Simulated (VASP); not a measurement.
# PW (Pnma) in VASP: further runs, part 2 of 2

VASP 6.6.1. The steps go on from the part before.

## (3) Single point, PBEsol

Contents of INCAR:

```
PREC = Accurate ; ENCUT = 500
EDIFF = 1E-6 ; ISMEAR = 0
SIGMA = 0.1 ; LREAL = F
LASPH = T ; NELM = 120
ALGO = Normal ; ISIF = 2
LWAVE = F ; LCHARG = F
GGA = PS ; NBANDS = 48
GGA_COMPAT = F
```

Contents of KPOINTS:

```
Automatic mesh
0
Gamma
  6 12 6
```

Contents of POSCAR:

```
PW
1.0
    5.6923836255      0.0000000000      0.0000000000
    0.0000000000      3.2267095023      0.0000000000
    0.0000000000      0.0000000000      6.2221041060
P W
4 4
Direct
    0.8177807223      0.7500000000      0.5650409823
    0.1822192777      0.2500000000      0.4349590177
    0.6822192777      0.2500000000      0.0650409823
    0.3177807223      0.7500000000      0.9349590177
   -0.0133637788      0.7500000000      0.1880977303
    0.0133637788      0.2500000000      0.8119022697
    0.5133637788      0.2500000000      0.6880977303
    0.4866362212      0.7500000000      0.3119022697
```

Potentials or basis: VASP PAW PBE potentials, release 64 (P, W_sv).

The run is started by

```
$ cat potpaw_PBE.64/P/POTCAR potpaw_PBE.64/W_sv/POTCAR > POTCAR
$ mpirun -np 1 vasp_std > vasp.out
```

OUTCAR:

```text
PREC = Accurate
   ENCUT = 500
   EDIFF = 1E-6
   ISMEAR = 0
   LREAL = F
   LASPH = T
   NELM = 120
   ISIF = 2
   GGA = PS

 ion  position               nearest neighbor table
   1  0.818  0.750  0.565-   8 2.46   7 2.49   7 2.49   6 2.49   6 2.49   5 2.53   2 2.75   2 2.75

   2  0.182  0.250  0.435-   7 2.46   8 2.49   8 2.49   5 2.49   5 2.49   6 2.53   1 2.75   1 2.75

   3  0.682  0.250  0.065-   6 2.46   5 2.49   5 2.49   8 2.49   8 2.49   7 2.53   4 2.75   4 2.75

   4  0.318  0.750  0.935-   5 2.46   6 2.49   6 2.49   7 2.49   7 2.49   8 2.53   3 2.75   3 2.75

   5  0.987  0.750  0.188-   4 2.46   3 2.49   3 2.49   2 2.49   2 2.49   1 2.53   6 2.85   6 2.85
                             8 2.95   8 2.95
   6  0.013  0.250  0.812-   3 2.46   4 2.49   4 2.49   1 2.49   1 2.49   2 2.53   5 2.85   5 2.85
                             7 2.95   7 2.95
   7  0.513  0.250  0.688-   2 2.46   1 2.49   1 2.49   4 2.49   4 2.49   3 2.53   8 2.85   8 2.85
                             6 2.95   6 2.95
   8  0.487  0.750  0.312-   1 2.46   2 2.49   2 2.49   3 2.49   3 2.49   4 2.53   7 2.85   7 2.85
                             5 2.95   5 2.95

  LATTYP: Found a simple orthorhombic cell.
 ALAT       =     3.2267095023
[... 208 lines left out ...]
      2     -62.7102      2.00000
      3     -62.6971      2.00000
      4     -62.6729      2.00000
      5     -27.3243      2.00000
      6     -27.2585      2.00000
[... 1213 lines left out ...]
     47      14.9865      0.00000
     48      14.9865      0.00000

 [... further k-points ...]

------------------------ aborting loop because EDIFF is reached ----------------------------------------

  FORCE on cell =-STRESS in cart. coord.  units (eV):
  Direction    XX          YY          ZZ          XY          YZ          ZX
  --------------------------------------------------------------------------------------
  -------------------------------------------------------------------------------------
  Total        0.2166249      0.1804281      0.2206614     -0.0000000      0.0000000      0.0000000
  in kB        3.0368796      2.5294343      3.0934676     -0.0000000      0.0000000      0.0000000
  external PRESSURE =       2.8865938 kB  Pullay stress =       0.0000000 kB

 VOLUME and BASIS-vectors are now :
 -----------------------------------------------------------------------------
  energy-cutoff  :      500.00
  volume of cell :      114.29
      direct lattice vectors                 reciprocal lattice vectors
     5.692383625  0.000000000  0.000000000     0.175673332  0.000000000  0.000000000
     0.000000000  3.226709502  0.000000000     0.000000000  0.309913241  0.000000000
     0.000000000  0.000000000  6.222104106     0.000000000  0.000000000  0.160717337

 POSITION                                       TOTAL-FORCE (eV/Angst)
 -----------------------------------------------------------------------------------
      4.65512      2.42003      3.51574         0.008871     -0.000000     -0.003129
      1.03726      0.80668      2.70636        -0.008871     -0.000000      0.003129
      3.88345      0.80668      0.40469        -0.008871     -0.000000     -0.003129
      1.80893      2.42003      5.81741         0.008871     -0.000000      0.003129
      5.61631      2.42003      1.17036        -0.000024      0.000000      0.003246
      0.07607      0.80668      5.05174         0.000024     -0.000000     -0.003246
      2.92226      0.80668      4.28142         0.000024     -0.000000      0.003246
      2.77012      2.42003      1.94069        -0.000024      0.000000     -0.003246
 -----------------------------------------------------------------------------------
    total drift:                               -0.000000      0.000000     -0.000000

  FREE ENERGIE OF THE ION-ELECTRON SYSTEM (eV)
  ---------------------------------------------------
  free  energy   TOTEN  =       -81.9569578643 eV

  energy  without entropy=      -81.9410341428  energy(sigma->0) =      -81.94899600
```

OSZICAR:

```text
N       E                     dE             d eps       ncg     rms          rms(c)
DAV:   1     0.871501244060E+03    0.87150E+03   -0.41206E+04 10768   0.167E+03
DAV:   2    -0.232207729707E+02   -0.89472E+03   -0.86929E+03 11000   0.515E+02
DAV:   3    -0.835369642262E+02   -0.60316E+02   -0.57722E+02 13160   0.122E+02
DAV:   4    -0.853696849233E+02   -0.18327E+01   -0.18015E+01 13296   0.196E+01
DAV:   5    -0.854005164300E+02   -0.30832E-01   -0.30773E-01 12808   0.273E+00    0.507E+01
DAV:   6    -0.823196896526E+02    0.30808E+01   -0.11650E+01 13552   0.167E+01    0.192E+01
DAV:   7    -0.819985823662E+02    0.32111E+00   -0.90114E-01 12560   0.436E+00    0.598E+00
DAV:   8    -0.819606127293E+02    0.37970E-01   -0.11823E-01 13184   0.165E+00    0.567E-01
DAV:   9    -0.819574380375E+02    0.31747E-02   -0.75531E-03 12608   0.484E-01    0.316E-01
DAV:  10    -0.819569533332E+02    0.48470E-03   -0.20991E-03 13336   0.245E-01    0.141E-01
DAV:  11    -0.819569530874E+02    0.24577E-06   -0.11119E-04 13824   0.550E-02    0.683E-02
DAV:  12    -0.819569586360E+02   -0.55486E-05   -0.16736E-05 12984   0.223E-02    0.150E-02
DAV:  13    -0.819569578643E+02    0.77172E-06   -0.24322E-06 10168   0.808E-03
   1 F= -.81956958E+02 E0= -.81948996E+02  d E =-.159237E-01
```

stdout:

```text
POSCAR found type information on POSCAR P W
 POSCAR found :  2 types and       8 ions
 scaLAPACK will be used
 -----------------------------------------------------------------------------
|                                                                             |
|                                                                             |
|     You enforced a specific xc type in the INCAR file but a different       |
|     I HOPE YOU KNOW WHAT YOU ARE DOING!                                     |
|                                                                             |
 -----------------------------------------------------------------------------

 LDA part: xc-table for (Slater+PW92), standard interpolation
 POSCAR, INCAR and KPOINTS ok, starting setup
 FFT: planning ... GRIDC
 FFT: planning ... GRID_SOFT
 FFT: planning ... GRID
 WAVECAR not read
 entering main loop
```

It took 13 min on 1 thread of Oxide Virtual Turin-like, shared host; peak memory 0.47 GiB.

What came out:

| Quantity | Value |
| --- | --- |
| Free energy | -81.9570 eV |
| Pressure | 0.3 GPa |
| Largest force | 0.009 eV/Å |
| Band gap on the k mesh | zero (bands 38 and 39 overlap by 1.52 eV) |

Forces on the atoms (eV/Å):
```
P    0.009  0.000 -0.003
P   -0.009  0.000  0.003
P   -0.009  0.000 -0.003
P    0.009  0.000  0.003
W    0.000  0.000  0.003
W    0.000  0.000 -0.003
W    0.000  0.000  0.003
W    0.000  0.000 -0.003
```

Caveat: the PAW data sets were made with another functional, which shifts forces and pressure a little; spin-orbit coupling is left out, which moves the levels of the heavy elements.
